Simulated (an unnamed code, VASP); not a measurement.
**Cross-check of WC between VASP and the unnamed code**

Wanted: the spread between two codes on one cell, functional and k mesh. The cell is taken from a series of runs on this material, whose earlier steps may have relaxed, scaled, displaced or heated it; both programs get it as it stands.

Calculated with the unnamed code; plane waves, with VASP 6.6.1 beside it; PBEsol.

## (1) Set-up

It takes space group Fm-3m (No. 225, cubic). Conventional cell: a = 4.345 Å, b = 4.345 Å, c = 4.345 Å, α = 90.00°, β = 90.00°, γ = 90.00°. W has 6 C at 2.17 Å nearest. C has 6 W at 2.17 Å nearest. Farther neighbours are not listed.

## (2) the unnamed code: zone-centre phonons, PBEsol

The unnamed code runs on its default PAW (the set named soft_2) files.

Second derivatives magnify differences that forces hide, and they need a tight electronic threshold.

Contents of input.yaml:

```yaml
crystal:
  lattice:
    - [0.0, 2.1726318679, 2.1726318679]
    - [2.1726318679, 0.0, 2.1726318679]
    - [2.1726318679, 2.1726318679, 0.0]
  atoms:
    - { symbol: W, position: [0.0, 0.0, 0.0] }
    - { symbol: C, position: [0.5, 0.5, 0.5] }
kpoints:
  mp_grid: { grid: [16, 16, 16] }
hamiltonian:
  xc: pbesol
scf:
  occupations: { method: methfessel_paxton, width: 0.15 }
output:
  eigenvalues: true
phonons:
  method: dfpt
  qmesh: [4, 4, 4]
  temperatures: { t_max: 1000, t_step: 50 }
  qpath:
    path:
      - [[0.0, 0.0, 0.0], [0.5, 0.0, 0.5], [0.625, 0.25, 0.625]]
      - [[0.375, 0.375, 0.75], [0.0, 0.0, 0.0], [0.5, 0.5, 0.5], [0.5, 0.25, 0.75], [0.5, 0.0, 0.5]]
    npoints: 10
```

Command:

```
dft run input.yaml --threads 4 --pin off --max-ram 7168MiB --backend cpu --events-out ev --progress --plain --runs-dir out
```

Numbers of over 12 decimals in the logs are rounded to 6 here.

Output:

```text
Engine: dft, aarch64-unknown-linux-gnu
Pseudopotentials: kind: paw
Pseudopotential: W, paw, valence charge 14, recommended cutoff 420 eV (normal), W.paw
Pseudopotential: C, paw, valence charge 4, recommended cutoff 420 eV (normal), C.paw
Functional definition: PBEsol
  exchange = pbesol_x
  correlation = pbesol_c
Crystal: 2 atoms, lattice volume = 20.511 Å³
Basis set: ecut = 420 eV, 411 PW (Γ), exchange–correlation on 48×48×48 points (8 copies of the dense FFT grid, shifted against one another)
Bands: 13, of which v1, the nominal top of the filled ones, is band 9 counted from 1 (8 counted from 0)
Symmetry: 48 space group operations
k-points: 145 of 4096
Non-local potential: W, projectors of the file, l = 0: 3, l = 1: 2, l = 2: 2, l = 3: 1
Non-local potential: C, projectors of the file, l = 0: 2, l = 1: 2, l = 2: 1
PAW form: soft (Blöchl's): semilocal exchange-correlation on the pseudo side does not see the compensation charge
PAW frozen core: W, regenerated for the run's functional, and the local potential with it (the file was generated under x = pbe(κ = 0.804, μ = 0.219515), c = pbe(β = 0.066725))
PAW frozen core: C, regenerated for the run's functional, and the local potential with it (the file was generated under x = pbe(κ = 0.804, μ = 0.219515), c = pbe(β = 0.066725))
PAW one-centre angular grid: W, 590 points (default); XC on 64 Gauss nodes
PAW one-centre angular grid: C, 110 points (default); XC on 64 Gauss nodes
Initial density: superposition of atomic densities (neutral atoms: chi_scale 0, normalization atom), corrected by the library's trained network
Initial wavefunctions: pseudopotential atomic-orbital guess
Functional: x = pbesol(κ = 0.804, μ = 0.123457), c = pbesol(β = 0.046)
SCF iter   1: F=—  HF=-10502.827463 eV  |F-HF|=—  |Δ(HF+E_count)|=         —  Δρ=6.88e-3  dr2=8.35e-3  ethr=1.77e-3  ⟨swp⟩=5.0  Hψ=20476  notcnv=0  defer=95
automatic band count: the SCF goes on with 17 bands, as 13 were too few: the levels above may hold too much charge
preconditioner: auto → none  [metal: Δε(μ)=0.033 eV  Ē_g=14.872 eV  σ=0.150 eV  W_gap=0.18  n_scr=8 (ndim 8)  ℏωp=25.9 eV  f_vac=0.000  D(μ)=1.10/eV (n_scr^D=14)  sad-step TF]
SCF iter   2: F=—  HF=-10502.826429 eV  |F-HF|=—  |Δ(HF+E_count)|=   1.03e-3  S|Δr|=    0.00e0  Δρ=4.48e-3  dr2=3.92e-3  ethr=4.64e-5  ⟨swp⟩=1.0  Hψ=3625  notcnv=0  defer=98
SCF iter   3: F=—  HF=-10502.825628 eV  |F-HF|=—  |Δ(HF+E_count)|=   8.01e-4  S|Δr|=    0.00e0  Δρ=5.32e-4  dr2=4.17e-5  ethr=2.18e-5  ⟨swp⟩=1.9  Hψ=2504  notcnv=0  defer=98
SCF iter   4: F=—  HF=-10502.825611 eV  |F-HF|=—  |Δ(HF+E_count)|=   1.73e-5  S|Δr|=    0.00e0  Δρ=1.11e-4  dr2=1.62e-6  ethr=2.32e-7  ⟨swp⟩=2.5  Hψ=3186  notcnv=0  defer=98
SCF iter   5: F=—  HF=-10502.825610 eV  |F-HF|=—  |Δ(HF+E_count)|=   3.15e-7  S|Δr|=    0.00e0  Δρ=1.73e-5  dr2=4.36e-8  ethr=8.99e-9  ⟨swp⟩=2.2  Hψ=2705  notcnv=0  defer=98
SCF iter   6: F=—  HF=-10502.825610 eV  |F-HF|=—  |Δ(HF+E_count)|=   1.47e-8  S|Δr|=    0.00e0  Δρ=1.81e-6  dr2=1.76e-10  ethr=2.42e-10  ⟨swp⟩=2.4  Hψ=3107  notcnv=0  defer=98
SCF iter   7: F=-10502.825610 eV  HF=-10502.825610 eV  |F-HF|=3.64e-12  |Δ(HF+E_count)|=  1.27e-11  S|Δr|=    0.00e0  Δρ=2.53e-7  dr2=5.76e-12  ethr=1.00e-12  ⟨swp⟩=9.9  Hψ=11865  notcnv=0
SCF 1 converged in 7 iterations: F = -10502.825610 eV  dr2 = 5.76e-12
  greatest PAW one-centre occupation: 1.000 electrons in one spin orbital (limit 2), on the W atom at site 0 (counted from 0), in its partial waves of l = 0
Initial density: read from a saved state, or passed on in memory by an earlier SCF of this step, an earlier step, the calling program or the single point that the run made first
iter 1 solved again at ethr=3.04e-8 eV; its pass at ethr=3.10e-3 eV (dr2=5.46e-6 eV) is discarded
SCF iter   1: F=—  HF=-10502.825610 eV  |F-HF|=—  |Δ(HF+E_count)|=         —  Δρ=3.54e-7  dr2=1.72e-11  ethr=3.04e-8  ⟨swp⟩=3.3  Hψ=14706  notcnv=0
eigensolver tolerance schedule: the retry pair's looser diagonalisation over-reported the residual by 317266.44 of it (diagonalisation noise at an unbounded share of the residual, at the tolerance the schedule requests for it); recorded, not acted on — ethr = c·dr2/N_el stays at c = 1.0e-1
preconditioner: auto → none  [metal: Δε(μ)=0.012 eV  Ē_g=10.041 eV  σ=0.150 eV  W_gap=0.07  n_scr=8 (ndim 8)  ℏωp=25.9 eV  f_vac=0.000  D(μ)=1.10/eV (n_scr^D=14)]
SCF iter   2: F=—  HF=-10502.825610 eV  |F-HF|=—  |Δ(HF+E_count)|=   1.01e-7  S|Δr|=    0.00e0  Δρ=2.84e-7  dr2=1.43e-11  ethr=1.00e-12  ⟨swp⟩=3.6  Hψ=4545  notcnv=0
SCF iter   3: F=-10502.825610 eV  HF=-10502.825610 eV  |F-HF|=0.00e0  |Δ(HF+E_count)|=  3.64e-12  S|Δr|=    0.00e0  Δρ=1.87e-7  dr2=5.64e-12  ethr=1.00e-12  ⟨swp⟩=1.2  Hψ=4715  notcnv=0
SCF 2 converged in 3 iterations: F = -10502.825610 eV  dr2 = 5.64e-12
phonons: the bands overlap, so this run is a metal and interpolates without the dipole-dipole term. If the crystal is really an insulator or semiconductor, its LO-TO splitting is missing
NSCF: frozen V_eff on 145 k-points
NSCF: frozen V_eff on 349 k-points
DFPT response loops at q = (0, 0, 0) (fractional): preconditioner auto → Kerker (q_TF=auto, 2.670 Å⁻¹) (partly filled bands, converged f_vac=0.000); β = 1.00, the filter's whole step (`scf.mixing.beta` (0.50) is not read by the response loops under this deck's `scf.mixing.preconditioner`; to damp them name `kerker` or `kerker_dos`, under which they read `scf.mixing.beta`, and type it under 1.00, their step now; both keys bind the ground state too); Broyden in place of MSR1
NSCF: frozen V_eff on 4352 k-points
DFPT response loops at q = (0, 0, 0.25) (fractional): mixed as the last ones told, above
NSCF: frozen V_eff on 2196 k-points
DFPT response loops at q = (0, 0, -0.5) (fractional): mixed as the last ones told, above
NSCF: frozen V_eff on 2320 k-points
DFPT response loops at q = (0, 0.25, 0.25) (fractional): mixed as the last ones told, above
NSCF: frozen V_eff on 8192 k-points
DFPT response loops at q = (0, 0.25, -0.5) (fractional): mixed as the last ones told, above
NSCF: frozen V_eff on 4352 k-points
DFPT response loops at q = (0, 0.25, -0.25) (fractional): mixed as the last ones told, above
NSCF: frozen V_eff on 1242 k-points
DFPT response loops at q = (0, -0.5, -0.5) (fractional): mixed as the last ones told, above
NSCF: frozen V_eff on 2320 k-points
DFPT response loops at q = (0.25, -0.5, -0.25) (fractional): mixed as the last ones told, above
SCF converged after 7 iterations
Stability not checked: this state was not tested for a lower state beside it, because cold or Methfessel-Paxton smearing, or corrected tetrahedra, fill the levels in a way that the test cannot read (fill_not_monotonic; see scf.lower_state_search)
Free energy (F): -10502.825610 eV
Harris-Foulkes:  -10502.825610 eV  (|F-HF|=3.64e-12)
Internal energy: -10502.825172 eV  (E = F + TS)
E sigma→0 (E₀):  -10502.825501 eV
Entropy (-TS):   -0.000438 eV (-0.219 meV/atom)
Fermi energy:    22.342013 eV
--- Per-component energies (eV) ---
  E_band       = -53.093945
  E_kinetic    = 543.317320
  E_local      = -642.343222  (includes V_loc(G=0)·N_el)
  E_nonlocal   = 29.087338
  E_hartree    = 225.334941
  E_xc         = -314.546214
  E_vxc        = -300.088453  (∫ρ·V_xc dr)
  E_paw        = -8531.162796  (= ΣΔE_a)
  E_vpaw       = -133.736773  (= ΣTr[D̂ρ^β])
  E_aug_tail   = -0.000070  (compensation charges beyond the density's cutoff)
  E_ewald      = -1812.755362
  E_core_change = 0.242893  (= ΣΔE_core)
  E_smearing   = -0.000438  (= −TS)
  E_closure    = 0.000000  (closes the sum)
  Σ components = -10502.825610   (vs F -10502.825610, Δ=0.00e0)
--- Band table (eV; the first three rows and the last of 145) ---
  k-point 0: bands = [... 5 lower, 19.4296, 19.4296, 19.4296, 21.2272, 21.2272, 21.2272, 21.2989, 21.2989, ... 4 higher]
  k-point 1: bands = [... 5 lower, 19.0203, 19.3434, 19.3434, 20.2416, 20.2416, 21.4101, 22.5940, 22.5940, ... 4 higher]
  k-point 2: bands = [... 5 lower, 18.1237, 18.6345, 18.6345, 20.1523, 20.1523, 21.7111, 24.0506, 24.0506, ... 4 higher]
  k-point 144: bands = [... 5 lower, 15.8301, 16.1065, 16.1065, 22.8087, 22.8087, 24.6969, 25.9143, 27.4806, ... 4 higher]
--- Phonons (Γ-DFPT): 2 representative perturbations + reference (Σ response iterations 6) ---
  ASR residual: 1.255e-4 → 0.000e0 eV/Å²; symmetrization residual: 4.640e-8 eV/Å²
  ASR residual per site (eV/Å²): 5.62e-5 1.25e-4
  Γ frequencies (cm⁻¹): 0.00 0.00 0.00 413.03 413.03 413.03
--- Phonons (arbitrary-q DFPT): 8 irreducible q on the 4×4×4 mesh ---
  q = [0.0000, 0.0000, 0.0000] (star 1, of the zone-centre solve; hermiticity 1.31e-8, symmetrization 1.01e-13): -0.00 -0.00 0.00 413.03 413.03 413.03
  q = [0.0000, 0.0000, 0.2500] (star 8, 2 solved perturbations on 2176 of 4096 k-point pairs; hermiticity 8.18e-8, symmetrization 7.41e-14): 62.95 62.95 135.35 549.33 549.33 620.15
  q = [0.0000, 0.0000, -0.5000] (star 4, 2 solved perturbations on 1098 of 4096 k-point pairs; hermiticity 9.31e-15, symmetrization 9.74e-14): 51.82 51.82 137.48 619.62 619.62 690.03
  q = [0.0000, 0.2500, 0.2500] (star 6, 4 solved perturbations in 3616 linear systems a pass and spin channel, the states on 1160 of 4096 k-point pairs; hermiticity 1.07e-7, symmetrization 6.30e-14): 65.97 65.97 99.74 484.61 484.61 656.64
  q = [0.0000, 0.2500, -0.5000] (star 24, 4 solved perturbations in 12544 linear systems a pass and spin channel, the states on 4096 of 4096 k-point pairs; hermiticity 2.76e-7, symmetrization 3.39e-14): -37.78 20.88 51.65 582.33 603.70 640.12
  q = [0.0000, 0.2500, -0.2500] (star 12, 4 solved perturbations in 6672 linear systems a pass and spin channel, the states on 2176 of 4096 k-point pairs; hermiticity 1.38e-7, symmetrization 2.37e-14): 60.25 74.02 133.88 512.50 644.70 677.27
  q = [0.0000, -0.5000, -0.5000] (star 3, 4 solved perturbations in 1940 linear systems a pass and spin channel, the states on 621 of 4096 k-point pairs; hermiticity 2.41e-7, symmetrization 4.37e-14): -153.87 51.06 51.06 535.98 554.86 554.86
  q = [0.2500, -0.5000, -0.2500] (star 6, 4 solved perturbations in 3498 linear systems a pass and spin channel, the states on 1160 of 4096 k-point pairs; hermiticity 1.45e-7, symmetrization 8.00e-14): -95.96 -95.96 118.75 568.74 568.74 656.75
  sum rule: each row above includes the acoustic sum rule's correction from the zone centre's row sums; it moved no ω² by more than (1.69 cm⁻¹)²
  mesh force constants: q→R imaginary residual 6.26e-18; ASR residual 1.255e-4 → 0.000e0 eV/Å²; symmetrization residual 7.994e-15 eV/Å²
  interpolated dispersion: 62 rows × 6 modes
  density of states and harmonic sums: on the 24×24×24 q-mesh, interpolated from the force constants of a 4×4×4 supercell (no non-analytic term)
  largest difference from the sums on the solved wave vectors: F 2.63e-2 eV, S 2.93e-5 and C_V 5.85e-6 eV/K
  zero-point energy: 0.120873 eV/cell   skipped modes (ω ≤ 0): 269, of them read as no rigid motion or as one in doubt: 266 (6.908e-1 modes/cell left out, lowest -153.87 cm⁻¹)   left out of the sums: 1.15e-1 of the cell's modes: C_V's classical limit lies that fraction below 3 k_B per atom; for a crystal, a wire or a layer, F and S can be off by more, and a phonons.interpolated_qmesh denser along its periods is the remedy for the sampling
```

Wall time 3.9 min (4 threads of Arm Neoverse V2, shared host).

(Continued in part 2 of 2.)

[Lines on the potential files, build, host, timing and source positions are cut from VASP's logs without a mark.]

[Logs are printed without paths, hosts, clocks, repeated set-up lines and the standing remarks that a program may print on its own settings, such as how far it seeks lower states.]

[Hosts, paths, dates, database ids (printed as entryN), source tags and the programs' standing remarks are cut or masked in the printed files.]

[VASP runs that did not converge can be left out without a line of their own.]
